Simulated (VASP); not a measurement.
# BaSbPt (P-6m2) in VASP: a series of runs

Runs on BaSbPt. Level: PBEsol. Tasks: single point.

Program: VASP 6.6.1. These are calculated values, not measurements. Logs are shortened: lines on timing, memory, paths and dates and some standing lists are left out, and cuts for length are marked.

**1. The cell of the first run**

The structure is hexagonal, space group P-6m2 (No. 187). The conventional cell has a = 4.522 Å, b = 4.522 Å, c = 4.901 Å, α = 90.00°, β = 90.00°, γ = 120.00°. Within 4.7 Å of Ba (site symmetry -6m2) lie 6 Pt at 3.58 Å and 6 Sb at 3.58 Å and 6 Ba at 4.52 Å. Sb (site symmetry -6m2) has 3 Pt at 2.61 Å within 3.4 Å. Pt (site symmetry -6m2) has 3 Sb at 2.61 Å within 3.4 Å.

**2. Single point, PBEsol**

The input, INCAR:

```
PREC = Accurate
ENCUT = 500
EDIFF = 1E-6
ISMEAR = 0
SIGMA = 0.1
LREAL = F
LASPH = T
NELM = 120
ALGO = Normal
ISIF = 2
LWAVE = F
LCHARG = T
GGA = PS
LELF = T
LVHAR = T
NBANDS = 20
GGA_COMPAT = F
```

The input, KPOINTS:

```
Automatic mesh
0
Gamma
  5 5 4
```

The input, POSCAR:

```
BaSbPt
1.0
    4.5223764646      0.0000000000      0.0000000000
   -2.2611882323      3.9164925945      0.0000000000
    0.0000000000      0.0000000000      4.9007438932
Ba Sb Pt
1 1 1
Direct
    0.0000000000      0.0000000000      0.0000000000
    0.6666666667      0.3333333333      0.5000000000
    0.3333333333      0.6666666667      0.5000000000
```

Potentials or basis: VASP PAW PBE potentials, release 64 (Ba_sv, Sb, Pt).

The run is started by

```bash
$ cat potpaw_PBE.64/Ba_sv/POTCAR potpaw_PBE.64/Sb/POTCAR potpaw_PBE.64/Pt/POTCAR > POTCAR
$ mpirun -np 1 vasp_std > vasp.out
```

OUTCAR:

```text
PREC = Accurate
   ENCUT = 500
   EDIFF = 1E-6
   ISMEAR = 0
   LREAL = F
   LASPH = T
   NELM = 120
   ISIF = 2
   GGA = PS

 ion  position               nearest neighbor table
   1  0.000  0.000  0.000-   3 3.58   3 3.58   2 3.58   2 3.58   2 3.58   3 3.58   2 3.58   3 3.58
                             2 3.58   2 3.58   3 3.58   3 3.58
   2  0.667  0.333  0.500-   3 2.61   3 2.61   3 2.61   1 3.58   1 3.58   1 3.58   1 3.58   1 3.58
                             1 3.58
   3  0.333  0.667  0.500-   2 2.61   2 2.61   2 2.61   1 3.58   1 3.58   1 3.58   1 3.58   1 3.58
                             1 3.58

  LATTYP: Found a hexagonal cell.
 ALAT       =     4.5223764646
 C/A-ratio  =     1.0836656195

  Lattice vectors:

 A1 = (   4.5223764646,   0.0000000000,   0.0000000000)
 A2 = (  -2.2611882323,   3.9164925945,   0.0000000000)
 A3 = (   0.0000000000,   0.0000000000,   4.9007438932)

Analysis of symmetry for initial positions (statically):
=====================================================================
 Subroutine PRICEL returns:
 Original cell was already a primitive cell.

 Routine SETGRP: Setting up the symmetry group for a
 hexagonal supercell.

 Subroutine GETGRP returns: Found 12 space group operations
 (whereof 12 operations were pure point group operations)
 out of a pool of 24 trial point group operations.

The static configuration has the point symmetry D_3h.

Analysis of symmetry for dynamics (positions and initial velocities):
=====================================================================
 Subroutine PRICEL returns:
 Original cell was already a primitive cell.

 Routine SETGRP: Setting up the symmetry group for a
 hexagonal supercell.

 Subroutine GETGRP returns: Found 12 space group operations
 (whereof 12 operations were pure point group operations)
 out of a pool of 24 trial point group operations.

The dynamic configuration has the point symmetry D_3h.

 Subroutine INISYM returns: Found 12 space group operations
 (whereof 12 operations are pure point group operations),
 and found     1 'primitive' translations

----------------------------------------------------------------------------------------

                                     Primitive cell

  volume of cell :      86.8013

  direct lattice vectors                    reciprocal lattice vectors
     4.522376465  0.000000000  0.000000000     0.221122679  0.127665248  0.000000000
    -2.261188232  3.916492595  0.000000000     0.000000000  0.255330497  0.000000000
     0.000000000  0.000000000  4.900743893     0.000000000  0.000000000  0.204050655
[... 76 lines left out ...]
   EDIFF  = 0.1E-05   stopping-criterion for ELM
   LREAL  =      F    real-space projection
   EDIFFG = 0.1E-04   stopping-criterion for IOM
   NSW    =      0    number of steps for IOM
   IBRION =     -1    ionic relax: 0-MD 1-quasi-New 2-CG
   NFREE  =      0    steps in history (QN), initial steepest desc. (CG)
   ISIF   =      2    stress and relaxation
   ISYM   =      2    0-nonsym 1-usesym 2-fastsym
   POTIM  = 0.5000    time-step for ionic-motion
   TEBEG  =    0.0;   TEEND  =   0.0 temperature during run
   PSTRESS=    0.0 pullay stress
   NELECT =      25.0000    total number of electrons
   NUPDOWN=      -1.0000    fix difference up-down
   EMIN   =  10.00;   EMAX   =-10.00  energy-range for DOS
   EFERMI =   0.00;   METHOD = LEGACY
   ISMEAR =     0;   SIGMA  =   0.10  broadening in eV -4-tet -1-fermi 0-gaus
   EFERMI_NEDOS =   21; number of points for ismear=-14 and -15
   IALGO  =     38    algorithm
   IMIX   =      4    mixing-type and parameters
     AMIX     =   0.40;   BMIX     =  1.00
     AMIX_MAG =   1.60;   BMIX_MAG =  1.00
  volume/ion in A,a.u.               =      28.93       195.25
  Fermi-wavevector in a.u.,A,eV,Ry     =   1.081134  2.043047 15.903177  1.168851
  Thomas-Fermi vector in A             =   2.217143
   LORBIT       =      0    0 simple, 1 ext, 2 COOP (PROOUT), +10 PAW based schemes
   GGA     = PS    functional components
   LHFCALC =     F    Hartree Fock is set to
   AEXX    =    0.0000 exact exchange contribution
   IVDW    =     0    specifies the selected vdW correction
   LEPSILON=     F    determine dielectric tensor
   LRPA    =     F    only Hartree local field effects (RPA)
 non-spin polarized calculation
 Gauss-broadening in eV      SIGMA  =   0.10
  energy-cutoff  :      500.00
  volume of cell :       86.80
 maximum number of plane-waves:      2238
 NGX is ok and might be reduce to    36
   NGX = 17   NGY = 17   NGZ = 17

 number of electron      25.0000001 magnetization

 Free energy of the ion-electron system (eV)
  ---------------------------------------------------
  ext. energy  EPLUGINS =         0.00000000
  ---------------------------------------------------
  free energy    TOTEN  =       -16.42933571 eV

  energy without entropy =      -16.41997781  energy(sigma->0) =      -16.42465676

 E-fermi :   5.1032     XC(G=0):  -9.9836

 val. band max:        5.0932388897   @ k =   0.4000   0.0000   0.0000
 cond. band min:       5.1531257421   @ k =   0.4000   0.2000   0.2500
 fundamental gap:      0.0598868525
 Fermi energy:         5.1031864078

 k-point     1 :       0.0000    0.0000    0.0000
  band No.  band energies     occupation
      1     -22.2379      2.00000
      2      -7.4703      2.00000
      3      -7.3632      2.00000
      4      -7.3632      2.00000
      5      -4.9719      2.00000
      6       1.0020      2.00000
[... 334 lines left out ...]
     19      10.9921      0.00000
     20      12.1789      0.00000

------------------------ aborting loop because EDIFF is reached ----------------------------------------

  FORCE on cell =-STRESS in cart. coord.  units (eV):
  Direction    XX          YY          ZZ          XY          YZ          ZX
  --------------------------------------------------------------------------------------
  -------------------------------------------------------------------------------------
  Total        0.5118122      0.5118121     -0.1275991      0.0000000      0.0000000      0.0000000
  in kB        9.4470271      9.4470256     -2.3552245      0.0000000      0.0000000      0.0000000
  external PRESSURE =       5.5129427 kB  Pullay stress =       0.0000000 kB

 VOLUME and BASIS-vectors are now :
 -----------------------------------------------------------------------------
  energy-cutoff  :      500.00
  volume of cell :       86.80
      direct lattice vectors                 reciprocal lattice vectors
     4.522376465  0.000000000  0.000000000     0.221122679  0.127665248  0.000000000
    -2.261188232  3.916492595  0.000000000     0.000000000  0.255330497  0.000000000
     0.000000000  0.000000000  4.900743893     0.000000000  0.000000000  0.204050655

 POSITION                                       TOTAL-FORCE (eV/Angst)
 -----------------------------------------------------------------------------------
      0.00000      0.00000      0.00000         0.000000      0.000000      0.000000
      2.26119      1.30550      2.45037        -0.000000     -0.000000      0.000000
     -0.00000      2.61100      2.45037         0.000000      0.000000      0.000000
 -----------------------------------------------------------------------------------
    total drift:                               -0.000000     -0.000003     -0.000000

  FREE ENERGIE OF THE ION-ELECTRON SYSTEM (eV)
  ---------------------------------------------------
  free  energy   TOTEN  =       -16.4293357132 eV

  energy  without entropy=      -16.4199778134  energy(sigma->0) =      -16.42465676
```

stdout:

```text
POSCAR found type information on POSCAR BaSbPt
 POSCAR found :  3 types and       3 ions
 scaLAPACK will be used
 -----------------------------------------------------------------------------
|                                                                             |
|                                                                             |
|     You enforced a specific xc type in the INCAR file but a different       |
|     I HOPE YOU KNOW WHAT YOU ARE DOING!                                     |
|                                                                             |
 -----------------------------------------------------------------------------

 LDA part: xc-table for (Slater+PW92), standard interpolation
 POSCAR, INCAR and KPOINTS ok, starting setup
 FFT: planning ... GRIDC
 FFT: planning ... GRID_SOFT
 FFT: planning ... GRID
 WAVECAR not read
 entering main loop
```

It took 24 s on 1 thread of Intel Xeon 8481C, shared host; peak memory 0.22 GiB.

What came out:

```yaml
Free_energy: -16.4293 eV
Pressure: 0.6 GPa
Band_gap_on_the_k_mesh: zero (an odd number of electrons rules out a gap without spin polarisation)
```

Levels at points of the mesh, in eV from the Fermi level:
| k point | band 9 | band 10 | band 11 | band 12 | band 13 | band 14 | band 15 | band 16 |
| --- | --- | --- | --- | --- | --- | --- | --- | --- |
| (0.00, 0.00, 0.00) | -2.30 | -2.30 | -0.73 | 1.05 | 1.23 | 1.23 | 2.18 | 4.38 |
| (0.00, 0.00, 0.50) | -2.38 | -2.38 | -1.88 | 2.35 | 2.38 | 2.38 | 3.18 | 3.34 |

Caveat: the PAW data sets were made with another functional, which shifts forces and pressure a little; spin-orbit coupling is left out, which moves the levels of the heavy elements.

**3. Single point, PBEsol**

The input, INCAR:

```
SYSTEM = BaSbPt
  PREC = Accurate
  ENCUT = 500
  EDIFF = 1E-6
  ISMEAR = 0
  SIGMA = 0.1
  LREAL = .FALSE.
  LASPH = .TRUE.
  NELM = 120
  ALGO = Normal
  ISIF = 2
  LWAVE = .FALSE.
  LCHARG = .TRUE.
  GGA = PS
  LELF = .TRUE.
  LVHAR = .TRUE.
  NBANDS = 20
  GGA_COMPAT = .FALSE.
```

The input, KPOINTS:

```
Automatic mesh
0
G
  5 5 4
  0 0 0
```

The input, POSCAR:

```
BaSbPt
1.0
    4.5196691700      0.0000000000      0.0000000000
   -2.2598345850      3.9141480088      0.0000000000
    0.0000000000      0.0000000000      4.9045207520
Ba Sb Pt
1 1 1
Direct
    0.0000000000      0.0000000000      0.0000000000
    0.6666666667      0.3333333333      0.5000000000
    0.3333333333      0.6666666667      0.5000000000
```

Potentials or basis: VASP PAW PBE potentials, release 64 (Ba_sv, Sb, Pt).

The run is started by

```bash
$ cat potpaw_PBE.64/Ba_sv/POTCAR potpaw_PBE.64/Sb/POTCAR potpaw_PBE.64/Pt/POTCAR > POTCAR
$ mpirun -np 1 vasp_std > vasp.out
```

OUTCAR:

```text
SYSTEM = BaSbPt
   PREC = Accurate
   ENCUT = 500
   EDIFF = 1E-6
   ISMEAR = 0
   LREAL = .FALSE.
   LASPH = .TRUE.
   NELM = 120
   ISIF = 2
   GGA = PS

 ion  position               nearest neighbor table
   1  0.000  0.000  0.000-   3 3.58   3 3.58   2 3.58   2 3.58   2 3.58   3 3.58   2 3.58   3 3.58
                             2 3.58   2 3.58   3 3.58   3 3.58
   2  0.667  0.333  0.500-   3 2.61   3 2.61   3 2.61   1 3.58   1 3.58   1 3.58   1 3.58   1 3.58
                             1 3.58
   3  0.333  0.667  0.500-   2 2.61   2 2.61   2 2.61   1 3.58   1 3.58   1 3.58   1 3.58   1 3.58
                             1 3.58

  LATTYP: Found a hexagonal cell.
[... 532 lines left out ...]
  --------------------------------------------------------------------------------------
  -------------------------------------------------------------------------------------
  Total        0.5727949      0.5727948     -0.1426214      0.0000000     -0.0000000      0.0000000
  in kB       10.5771640     10.5771623     -2.6336304      0.0000000     -0.0000000      0.0000000
  external PRESSURE =       6.1735653 kB  Pullay stress =       0.0000000 kB

 VOLUME and BASIS-vectors are now :
 -----------------------------------------------------------------------------
  energy-cutoff  :      500.00
  volume of cell :       86.76
      direct lattice vectors                 reciprocal lattice vectors
     4.519669170  0.000000000  0.000000000     0.221255132  0.127741720  0.000000000
    -2.259834585  3.914148009  0.000000000     0.000000000  0.255483441  0.000000000
     0.000000000  0.000000000  4.904520752     0.000000000  0.000000000  0.203893520

 POSITION                                       TOTAL-FORCE (eV/Angst)
 -----------------------------------------------------------------------------------
      0.00000      0.00000      0.00000        -0.000000     -0.000000      0.000000
      2.25983      1.30472      2.45226         0.000000     -0.000000      0.000000
     -0.00000      2.60943      2.45226        -0.000000      0.000000      0.000000
 -----------------------------------------------------------------------------------
    total drift:                               -0.000000     -0.000003     -0.000000

  FREE ENERGIE OF THE ION-ELECTRON SYSTEM (eV)
  ---------------------------------------------------
  free  energy   TOTEN  =       -16.4285805899 eV

  energy  without entropy=      -16.4192951651  energy(sigma->0) =      -16.42393788
```

OSZICAR:

```text
N       E                     dE             d eps       ncg     rms          rms(c)
DAV:   1     0.136572063971E+03    0.13657E+03   -0.10368E+04   600   0.104E+03
DAV:   2    -0.814239149981E+01   -0.14471E+03   -0.13932E+03   740   0.204E+02
DAV:   3    -0.166432315188E+02   -0.85008E+01   -0.84070E+01   796   0.511E+01
DAV:   4    -0.168261375421E+02   -0.18291E+00   -0.18265E+00   800   0.722E+00
DAV:   5    -0.168286983680E+02   -0.25608E-02   -0.25602E-02   788   0.726E-01    0.799E+00
DAV:   6    -0.165322895228E+02    0.29641E+00   -0.25186E+00   668   0.924E+00    0.322E+00
DAV:   7    -0.164483929493E+02    0.83897E-01   -0.34630E-01   664   0.395E+00    0.254E+00
DAV:   8    -0.164298620172E+02    0.18531E-01   -0.47639E-02   756   0.133E+00    0.253E-01
DAV:   9    -0.164284703289E+02    0.13917E-02   -0.79819E-03   684   0.552E-01    0.104E-01
DAV:  10    -0.164285614753E+02   -0.91146E-04   -0.59389E-04   716   0.143E-01    0.303E-02
DAV:  11    -0.164285806165E+02   -0.19141E-04   -0.21064E-05   740   0.296E-02    0.140E-02
DAV:  12    -0.164285805899E+02    0.26595E-07   -0.93222E-06   716   0.197E-02
   1 F= -.16428581E+02 E0= -.16423938E+02  d E =-.928542E-02
```

Run time: 27 s. Hardware: 1 thread of Intel Xeon (Emerald Rapids), shared host; peak memory 0.21 GiB.

Results:

```yaml
Free_energy: -16.4286 eV
Pressure: 0.6 GPa
Band_gap_on_the_k_mesh: zero (an odd number of electrons rules out a gap without spin polarisation)
```

Levels at points of the mesh, in eV from the Fermi level:
| k point | band 8 | band 9 | band 10 | band 11 | band 12 | band 13 | band 14 | band 15 | band 16 | band 17 |
| --- | --- | --- | --- | --- | --- | --- | --- | --- | --- | --- |
| (0.00, 0.00, 0.00) | -2.73 | -2.31 | -2.31 | -0.74 | 1.06 | 1.24 | 1.24 | 2.18 | 4.38 | 4.38 |
| (0.00, 0.00, 0.50) | -3.12 | -2.39 | -2.39 | -1.89 | 2.36 | 2.38 | 2.38 | 3.17 | 3.33 | 3.33 |

Caveat: the PAW data sets were made with another functional, which shifts forces and pressure a little; spin-orbit coupling is left out, which moves the levels of the heavy elements.

The gap in the log of VASP goes by the Fermi energy; the results here count the filled bands.